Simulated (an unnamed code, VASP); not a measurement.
## InS: VASP beside the unnamed code

One calculation is typed for both programs; each brings its own data sets. How far apart do they land? The structure shown is the start of the unnamed-code relaxation below; VASP solves that cell, so the two are compared at the walk's first step.

Main program and level: unnamed code; plane waves, with VASP 6.6.1 beside it; PBE.

## 1. The starting structure

The cell holds 4 atoms: 2 In and 2 S. Its edges and angles: a = 3.869 Å, b = 6.702 Å, c = 33.837 Å, α = 90.0°, β = 90.0°, γ = 30.0°. Vacuum lies along c. The height across the vacuum is the one that the program set for its solve, not the one typed.

As a file:

```cif
data_structure
_symmetry_space_group_name_H-M 'P 1'
_symmetry_Int_Tables_number 1
_cell_length_a 3.8693
_cell_length_b 6.7018
_cell_length_c 33.8374
_cell_angle_alpha 90.000
_cell_angle_beta 90.000
_cell_angle_gamma 30.000
_cell_volume 438.72
loop_
_atom_site_label
_atom_site_type_symbol
_atom_site_fract_x
_atom_site_fract_y
_atom_site_fract_z
_atom_site_occupancy
In1 In 0.00000 0.00000 0.34469 1
In2 In 0.00000 0.00000 0.26558 1
S3 S 0.00000 0.66667 0.37929 1
S4 S 0.00000 0.66667 0.23098 1
```

## 2. The unnamed code: relaxation, PBE

The unnamed code runs on its default PAW (the set named soft_2) files.

The two programs are compared at the cell with which this relaxation starts, whose forces are those of its first step.

Input file input.yaml:

```yaml
crystal:
  lattice:
    - [3.86927313, 0.0, 0.0]
    - [5.80390969, 3.35088882, 0.0]
    - [0.0, 0.0, 20.65]
  atoms:
    - { symbol: In, position: [0.0, 0.0, 0.56480998] }
    - { symbol: In, position: [0.0, 0.0, 0.43519002] }
    - { symbol: S, position: [0.0, 0.66666667, 0.6215187] }
    - { symbol: S, position: [0.0, 0.66666667, 0.3784813] }
  periodic: [true, true, false]
kpoints:
  mp_grid: { grid: [13, 13, 1] }
scf:
  occupations: { method: fermi_dirac, width: 0.05 }
hamiltonian:
  xc: pbe
  pseudopotentials: { kind: paw }
output:
  forces: true
  stress: true
relax:
  f_tol: 0.02
  max_steps: 50
  cell: {}
```

Command:

```bash
$ dft run input.yaml --threads 4 --pin off --max-ram 8192MiB --backend cpu --events-out ev --progress --plain --runs-dir out
```

Numbers of over 12 decimals in the logs are rounded to 6 here.

Output:

```text
Warning: crystal.periodic: the lattice vector that does not repeat stood 0.000° off the slab's normal, 20.650 Å along it as the deck builds it. The run solves the slab on a vector along the normal, 33.837 Å long, with every atom where it was (on the deck's vector they left 15.63 Å outside them, and the widest stretch free of ions among them is 2.68 Å). A fractional position that the run reports is one of the run's ce [...]
crystal.periodic: the lattice vector that does not repeat stood 0.000° off the slab's normal, 20.650 Å along it as the deck builds it. The run solves the slab on a vector along the normal, 33.837 Å long, with every atom where it was (on the deck's vector they left 15.63 Å outside them, and the widest stretch free of ions among them is 2.68 Å). A fractional position that the run reports is one of the run's cell, which [...]
Engine: dft, x86_64-unknown-linux-gnu
Pseudopotentials: kind: paw
Pseudopotential: In, paw, valence charge 13, recommended cutoff 420 eV (normal), In.paw
Pseudopotential: S, paw, valence charge 6, recommended cutoff 420 eV (normal), S.paw
Functional definition: PBE
  parameter kappa = 0.804
  parameter beta = 0.066725
  exchange = pbe_x(kappa = kappa, mu = beta*pi^2/3)
  correlation = pbe_c(beta = beta)
Crystal: 4 atoms, lattice volume = 438.720 Å³
Basis set: ecut = 420 eV, 8657 PW (Γ), exchange–correlation on 54×90×480 points (8 copies of the dense FFT grid, shifted against one another)
Bands: 23, of which v1, the nominal top of the filled ones, is band 19 counted from 1 (18 counted from 0)
Symmetry: 12 space group operations
Space group: P-6m2 (ITA 187), of the structure as read, at distance tolerance 7.6e-5 Å
k-points: 21 of 169 (time reversal used)
Non-local potential: In, projectors of the file, l = 0: 2, l = 1: 2, l = 2: 2, l = 3: 2
Non-local potential: S, projectors of the file, l = 0: 2, l = 1: 2, l = 2: 2
PAW form: soft (Blöchl's): semilocal exchange-correlation on the pseudo side does not see the compensation charge
PAW one-centre angular grid: In, 590 points (default); XC on 64 Gauss nodes
PAW one-centre angular grid: S, 110 points (default); XC on 64 Gauss nodes
Initial density: superposition of atomic densities (neutral atoms: chi_scale 0, normalization atom), corrected by the library's trained network
Initial wavefunctions: pseudopotential atomic-orbital guess
Functional: x = pbe(κ = 0.804, μ = 0.219515), c = pbe(β = 0.066725)
SCF iter   1: F=—  HF=-13001.860987 eV  |F-HF|=—  |Δ(HF+E_count)|=         —  Δρ=9.66e-4  dr2=6.36e-3  ethr=1.77e-3  ⟨swp⟩=12.0  Hψ=3569  notcnv=0
[...]
Basis set: ecut = 420 eV, 8945 PW (Γ), exchange–correlation on 54×90×480 points (8 copies of the dense FFT grid, shifted against one another)
iter 1 solved again at ethr=4.36e-6 eV; its pass at ethr=3.10e-3 eV (dr2=1.66e-3 eV) is discarded
SCF iter   1: F=—  HF=-13001.943829 eV  |F-HF|=—  |Δ(HF+E_count)|=         —  Δρ=7.76e-4  dr2=1.68e-3  ethr=4.36e-6  ⟨swp⟩=3.0  Hψ=4167  notcnv=0
preconditioner: auto → Resta (q_TF=auto, 1.806 Å⁻¹)  ε∞=1.7  [insulator: Δε(μ)=1.645 eV  Ē_g=13.266 eV  σ=0.050 eV  W_gap=1.00  n_scr=18 (ndim 8)  ℏωp=10.8 eV  f_vac=0.739  D(μ)=0.00/eV (n_scr^D=0)  ε∞_Penn≈1.7  vacuum switching on, ρ_ref=1.3e-2 e/Å³]
SCF iter   2: F=—  HF=-13001.943595 eV  |F-HF|=—  |Δ(HF+E_count)|=   2.34e-4  Δρ=3.25e-4  dr2=4.58e-4  ethr=4.36e-6  ⟨swp⟩=2.0  Hψ=848  notcnv=0
SCF iter   3: F=—  HF=-13001.943579 eV  |F-HF|=—  |Δ(HF+E_count)|=   1.67e-5  Δρ=1.85e-4  dr2=2.17e-4  ethr=1.21e-6  ⟨swp⟩=3.2  Hψ=765  notcnv=0
SCF iter   4: F=—  HF=-13001.943680 eV  |F-HF|=—  |Δ(HF+E_count)|=   1.01e-4  Δρ=2.87e-5  dr2=3.81e-6  ethr=5.71e-7  ⟨swp⟩=3.0  Hψ=915  notcnv=0
SCF iter   5: F=-13001.943681 eV  HF=-13001.943681 eV  |F-HF|=1.89e-7  |Δ(HF+E_count)|=   1.19e-6  Δρ=9.86e-6  dr2=3.49e-7  ethr=1.05e-9  ⟨swp⟩=5.0  Hψ=2993  notcnv=0
SCF 4 converged in 5 iterations: F = -13001.943681 eV  dr2 = 3.49e-7
relax step   4: F+E_penalty+E_count = -13001.94368089 eV  Δ(F+E_penalty+E_count) = -5.583e-3 eV  max|allowed force component| = 3.221e-2 eV/Å  Δτ_max = 0.0245 Å  P = -0.144 N/m  Ω = 451.606 Å³  energy of the carried Pulay correction = -6.226e-4 eV  fix = [c, alpha, beta]  reactions: c -0.000 N/m  (5 SCF iters, dr2 threshold 4.00e-7 eV, accepted)
[...]
relax step   5: F+E_penalty+E_count = -13001.94381224 eV  Δ(F+E_penalty+E_count) = -1.314e-4 eV  max|allowed force component| = 3.715e-2 eV/Å  Δτ_max = 0.0110 Å  P = +0.026 N/m  Ω = 451.503 Å³  energy of the carried Pulay correction = -6.177e-4 eV  fix = [c, alpha, beta]  reactions: c +0.000 N/m  (6 SCF iters, dr2 threshold 6.48e-8 eV, accepted)
[...]
relax step   6: F+E_penalty+E_count = -13001.94399734 eV  Δ(F+E_penalty+E_count) = -1.851e-4 eV  max|allowed force component| = 2.209e-3 eV/Å  Δτ_max = 0.0045 Å  P = -0.016 N/m  Ω = 451.067 Å³  energy of the carried Pulay correction = -5.969e-4 eV  fix = [c, alpha, beta]  reactions: c -0.000 N/m  (5 SCF iters, dr2 threshold 8.63e-8 eV, accepted)
[...]
relax step   7: F+E_penalty+E_count = -13001.94457086 eV  Δ(F+E_penalty+E_count) = -5.735e-4 eV  max|allowed force component| = 2.052e-3 eV/Å  Δτ_max = 0.0000 Å  P = -0.019 N/m  Ω = 451.067 Å³  fix = [c, alpha, beta]  reactions: c -0.000 N/m  stress off target by 1.86e-2 N/m on what of the cell is left free  SCF on the basis re-selected at this cell (its energy is not comparable with the rows above)  (6 SCF iters)
basis re-selected at this cell: Δ(F+E_penalty+E_count) = -5.735e-4 eV, ΔP = -0.002 N/m vs the last step (what re-selecting the basis moved, of the pressure what is left beyond the Pulay correction that the steps carried, after the strain that the cell walked since its last selection, with what the two solves' SCF thresholds leave and, on support functions, any second-order correction that the steps lacked; it is no measure of the basis error at this ecutwfc). The dense FFT grid was sized anew with the basis: this SCF ran on 27×48×240 points, the steps before it on 27×45×240, so part of this shift can come from that change (see relax.cell in the input reference). [rest of the remark cut]
SCF converged after 6 iterations
Free energy (F): -13001.944571 eV
Harris-Foulkes:  -13001.944571 eV  (|F-HF|=8.99e-10)
Internal energy: -13001.944571 eV  (E = F + TS)
E sigma→0 (E₀):  -13001.944571 eV
Fermi energy:    -5.437617 eV
--- Per-component energies (eV) ---
  E_band       = -595.549020
  E_kinetic    = 696.782273
  E_local      = -63916.911906  (includes V_loc(G=0)·N_el)
  E_nonlocal   = 792.242825
  E_hartree    = 31410.961952
  E_xc         = -622.925937
  E_vxc        = -370.921683  (∫ρ·V_xc dr)
  E_paw        = -9511.776264  (= ΣΔE_a)
  E_vpaw       = -618.664273  (= ΣTr[D̂ρ^β])
  E_aug_tail   = 0.000055  (compensation charges beyond the density's cutoff)
  E_ewald      = 28149.682431
  E_smearing   = -0.000000  (= −TS)
  E_closure    = -0.000000  (closes the sum)
  Σ components = -13001.944571   (vs F -13001.944571, Δ=0.00e0)
--- Forces (eV/Å), atoms counted from 1 ---
  atom   1  In    -0.00000000    -0.00000000    -0.00205162
  atom   2  In    -0.00000000    -0.00000000     0.00205162
  atom   3  S      0.00000000     0.00000000     0.00042008
  atom   4  S      0.00000000     0.00000000    -0.00042008
  max |Σ_I F_I| component: 5.55e-17 eV/Å
--- 2D stress c σ (N/m, compression-positive) ---
       -0.018636      -0.000000       0.000000
       -0.000000      -0.018636       0.000000
        0.000000       0.000000       0.000000
  P = ½ c Tr σ = -0.0186 N/m
--- Relaxed structure (6 steps of the walk, 6 accepted, 1 SCFs on fresh bases) ---
  F+E_penalty+E_count = -13001.94457086 eV   max|allowed force component| = 2.052e-3 eV/Å   (the final SCF, on the basis selected at the relaxed cell)
  cell:  # Å, volume = 451.0671 Å³
    - [3.923345, 2.9270918767361428e-9, 0.0]
    - [5.885017, 3.397716, 0.0]
    - [0.0, 0.0, 33.83744462]
  atoms:
    - { symbol: In, position: [0.0, -3.70074342231036e-17, 0.346913] }
    - { symbol: In, position: [0.0, -3.70074342231036e-17, 0.263358] }
    - { symbol: S, position: [-4.440892098500626e-16, 0.666667, 0.381642] }
    - { symbol: S, position: [-4.440892098500626e-16, 0.666667, 0.228629] }
```

Elapsed: 23 s, on 4 threads of Intel Xeon 6975P-C (Granite Rapids), shared host; peak memory 0.84 GiB.

## 3. VASP: single point, PBE, start cell

The same cell, functional, mesh and smearing now go to VASP, with its own data sets.

Lines of VASP's logs that name or quote its potential files are left out.

Input file INCAR:

```
SYSTEM = InS
PREC = Accurate
ENCUT = 400
EDIFF = 1E-06
NELM = 120
ISMEAR = -1
SIGMA = 0.05
LREAL = .FALSE.
ALGO = Normal
GGA = PE
NBANDS = 25
LORBIT = 11
LWAVE = .FALSE.
LCHARG = .FALSE.
ISIF = 2
LDIPOL = .TRUE.
IDIPOL = 3
DIPOL = 0.5 0.5 0.305
LVHAR = .TRUE.
LASPH = .TRUE.
GGA_COMPAT = .FALSE.
EFERMI = MIDGAP
NELMDL = -8
KPAR = 2
```

Input file POSCAR:

```
InS
1.0
    3.8692730000      0.0000000000      0.0000000000
    5.8039100000      3.3508890000      0.0000000000
    0.0000000000      0.0000000000     33.8374450000
In S
2 2
Direct
    0.0000000000      0.0000000000      0.3446869585
    0.0000000000      0.0000000000      0.2655837047
    0.0000000000      0.6666666667      0.3792946247
    0.0000000000      0.6666666667      0.2309760386
```

Input file KPOINTS:

```
Automatic mesh
0
Gamma
13 13 1
0 0 0
```

Potentials, in the order of the species: In_d and S (PBE family, release 64).

Command:

```bash
$ mpirun -np 2 vasp_std
```

Output:

```text
[banner, memory and clock lines left out]
running    2 mpi-ranks, on    1 nodes
 distrk:  each k-point on    1 cores,    2 groups
 distr:  one band on    1 cores,    1 groups

 POSCAR found type information on POSCAR InS
 POSCAR found :  2 types and       4 ions
 LDA part: xc-table for (Slater+PW92), standard interpolation
 POSCAR, INCAR and KPOINTS ok, starting setup
 FFT: planning ... GRIDC
 FFT: planning ... GRID_SOFT
 FFT: planning ... GRID
 WAVECAR not read
 entering main loop
       N       E                     dE             d eps       ncg     rms          rms(c)
DAV:   1     0.281985340270E+03    0.28199E+03   -0.13599E+04  1234   0.968E+02
DAV:   2     0.184474920025E+02   -0.26354E+03   -0.25994E+03  1263   0.277E+02
DAV:   3    -0.154092765304E+02   -0.33857E+02   -0.33665E+02  1454   0.121E+02
DAV:   4    -0.161919525673E+02   -0.78268E+00   -0.78176E+00  1303   0.241E+01
DAV:   5    -0.162228194257E+02   -0.30867E-01   -0.30864E-01  1609   0.416E+00
DAV:   6    -0.162237480045E+02   -0.92858E-03   -0.92857E-03  1571   0.628E-01
DAV:   7    -0.162237649548E+02   -0.16950E-04   -0.16950E-04  1675   0.893E-02
DAV:   8    -0.162237655042E+02   -0.54936E-06   -0.54934E-06  1484   0.154E-02    0.945E+00
DAV:   9    -0.154049111686E+02    0.81885E+00   -0.19291E+00  1432   0.214E+01    0.640E+00
DAV:  10    -0.154107632785E+02   -0.58521E-02   -0.89039E-01  1561   0.630E+00    0.156E+00
DAV:  11    -0.153950506997E+02    0.15713E-01   -0.11823E-01  1602   0.389E+00    0.135E+00
DAV:  12    -0.153961935529E+02   -0.11429E-02   -0.12275E-02  1197   0.628E-01    0.400E-01
DAV:  13    -0.153960742699E+02    0.11928E-03   -0.20714E-03  1570   0.523E-01    0.290E-01
DAV:  14    -0.153962508262E+02   -0.17656E-03   -0.77264E-04  1307   0.227E-01    0.617E-02
[...]
DAV:  20    -0.153964924718E+02   -0.50134E-05   -0.37317E-07  1001   0.468E-03    0.552E-03
DAV:  21    -0.153965117619E+02   -0.19290E-04   -0.73610E-07   866   0.337E-03    0.281E-03
DAV:  22    -0.153965187627E+02   -0.70008E-05   -0.38714E-07   923   0.307E-03    0.188E-03
DAV:  23    -0.153965242839E+02   -0.55212E-05   -0.16057E-07   891   0.209E-03    0.113E-03
DAV:  24    -0.153965253213E+02   -0.10374E-05   -0.20551E-08   787   0.103E-03    0.797E-04
DAV:  25    -0.153965276255E+02   -0.23041E-05   -0.56242E-08   829   0.130E-03    0.436E-04
DAV:  26    -0.153965286728E+02   -0.10474E-05   -0.25873E-08   791   0.907E-04    0.473E-04
DAV:  27    -0.153965291245E+02   -0.45168E-06   -0.55965E-09   784   0.531E-04
   1 F= -.15396529E+02 E0= -.15396529E+02  d E =-.630643E-09
```

OUTCAR, selected parts (step 3):

```text
ion  position               nearest neighbor table
   1  0.000  0.000  0.345-   3 2.52   3 2.52   3 2.52   2 2.68
   2  0.000  0.000  0.266-   4 2.52   4 2.52   4 2.52   1 2.68
   3  0.000  0.667  0.379-   1 2.52   1 2.52   1 2.52
   4  0.000  0.667  0.231-   2 2.52   2 2.52   2 2.52

  LATTYP: Found a hexagonal cell.
 ALAT       =     3.8692729993
 C/A-ratio  =     8.7451686677

 Subroutine GETGRP returns: Found 12 space group operations
 (whereof  6 operations were pure point group operations)

The static configuration has the point symmetry C_3v.
 The point group associated with its full space group is D_3h.

 Found     21 irreducible k-points:

   k-points           NKPTS =     21   k-points in BZ     NKDIM =     21   number of bands    NBANDS=     25

   dimension x,y,z NGX =    28 NGY =   48 NGZ =  224
   dimension x,y,z NGXF=    56 NGYF=   96 NGZF=  448

   ENCUT  =  400.0 eV  29.40 Ry    5.42 a.u.   6.31 10.93 55.18*2*pi/ulx,y,z

   NELECT =      38.0000    total number of electrons

 k-points in reciprocal lattice and weights: Automatic mesh
   0.00000000  0.00000000  0.00000000       0.006
   0.07692308  0.00000000  0.00000000       0.036
   0.15384615  0.00000000  0.00000000       0.036
   0.23076923  0.00000000  0.00000000       0.036
   0.30769231  0.00000000  0.00000000       0.036
   0.38461538  0.00000000  0.00000000       0.036
   0.46153846  0.00000000  0.00000000       0.036
   0.00000000  0.07692308  0.00000000       0.036
   0.15384615  0.07692308  0.00000000       0.071
[...]
-0.38461538  0.23076923  0.00000000       0.036
   0.00000000  0.30769231  0.00000000       0.036

 dipolmoment           0.000000      0.000000      0.000002 electrons x Angstroem

 average (electrostatic) potential at core
       1-104.3052       2-104.3052       3 -94.4768       4 -94.4768

 E-fermi :  -2.8406

 k-point     1 :       0.0000    0.0000    0.0000
  band No.  band energies     occupation
    ...
     15      -4.6868      2.00000
     16      -4.6868      2.00000
     17      -4.6062      2.00000
     18      -4.6062      2.00000
     19      -3.9647      2.00000
     20      -1.9666      0.00000
     21      -0.5974      0.00000
     22       1.5755      0.00000
     23       1.5755      0.00000
     24       2.0856      0.00000
    ...

 k-point     2 :       0.0769    0.0000    0.0000
  band No.  band energies     occupation
    ...
     15      -5.4683      2.00000
     16      -5.3024      2.00000
     17      -4.9145      2.00000
     18      -4.8017      2.00000
     19      -3.8876      2.00000
     20      -1.2628      0.00000
     21       0.1385      0.00000
     22       0.7046      0.00000
     23       1.6883      0.00000
     24       2.1058      0.00000
    ...

 k-point     3 :       0.1538    0.0000    0.0000
  band No.  band energies     occupation
    ...
     15      -6.4172      2.00000
     16      -5.6892      2.00000
     17      -5.6102      2.00000
     18      -5.3897      2.00000
     19      -3.9606      2.00000
     20      -0.4577      0.00000
     21      -0.2543      0.00000
     22       0.8874      0.00000
     23       1.6436      0.00000
     24       1.7656      0.00000
    ...

  Total        1.3406812      1.3406815      3.0673037      0.0000002      0.0000000      0.0000000
  in kB        4.8960871      4.8960880     11.2016085      0.0000007      0.0000000      0.0000000
  external PRESSURE =       6.9979279 kB  Pullay stress =       0.0000000 kB

  energy-cutoff  :      400.00
  volume of cell :      438.72
      direct lattice vectors                 reciprocal lattice vectors
     3.869273000  0.000000000  0.000000000     0.258446483 -0.447642440  0.000000000
     5.803910000  3.350889000  0.000000000     0.000000000  0.298428268  0.000000000
     0.000000000  0.000000000 33.837445000     0.000000000  0.000000000  0.029553059

 POSITION                                       TOTAL-FORCE (eV/Angst)
 -----------------------------------------------------------------------------------
      0.00000      0.00000     11.66333        -0.000000      0.000000      0.622322
      0.00000      0.00000      8.98667         0.000000      0.000000     -0.622322
      3.86927      2.23393     12.83436         0.000000     -0.000000      0.288141
      3.86927      2.23393      7.81564        -0.000000     -0.000000     -0.288141
 -----------------------------------------------------------------------------------
    total drift:                               -0.000004      0.000006     -0.000109

  FREE ENERGIE OF THE ION-ELECTRON SYSTEM (eV)
  ---------------------------------------------------
  free  energy   TOTEN  =       -15.3965291245 eV

  energy  without entropy=      -15.3965291239  energy(sigma->0) =      -15.39652912

 vacuum level on the upper side and lower side of the slab         2.464         2.464

 total charge
# of ion       s       p       d       tot
------------------------------------------
    1        0.846   0.710   9.900  11.456
    2        0.846   0.710   9.900  11.456
    3        1.350   2.359   0.000   3.708
    4        1.350   2.359   0.000   3.708
--------------------------------------------------
tot          4.391   6.137  19.800  30.328

[... 3 further parts left out ...]
```

## 4. Side by side

Known differences besides the potentials themselves: the unnamed code cuts the interaction across the vacuum, VASP repeats the sheet with a dipole correction (LDIPOL); the cutoff is 420 eV in the unnamed code and 400 eV in VASP. Total energies have different zeros and are not compared.

Forces (eV/Å; atoms numbered as in POSCAR):

```
atom       unnamed x, y, z          VASP x, y, z
 In1   0.000, 0.000, 0.628   0.000, 0.000, 0.622
 In2  0.000, 0.000, -0.628  0.000, 0.000, -0.622
  S3   0.000, 0.000, 0.284   0.000, 0.000, 0.288
  S4  0.000, 0.000, -0.284  0.000, 0.000, -0.288
```

The forces differ by 3.1 meV/Å r.m.s., which is 1.1 % of the r.m.s. force of 0.280 eV/Å (both taken over all components). Where the cell holds vacuum, a pressure given here is an average over it and none of the material.

## 5. Results

```json
{"r.m.s. force difference (single point, PBE, start cell)": "1.1 % of the r.m.s. force"}
```

In words: The r.m.s. force difference is 1.1 % of the r.m.s. force (single point, PBE, start cell), within the 3 % picked in this series as the mark of a large difference. How closely two codes agree says nothing of how well the functional describes the real material.

[Lines on the potential files, build, host, timing and source positions are cut from VASP's logs without a mark.]

[Logs are printed without paths, hosts, clocks, repeated set-up lines and the standing remarks that a program may print on its own settings, such as how far it seeks lower states.]

[Hosts, paths, dates, database ids (printed as entryN), source tags and the programs' standing remarks are cut or masked in the printed files.]

[VASP runs that did not converge can be left out without a line of their own.]
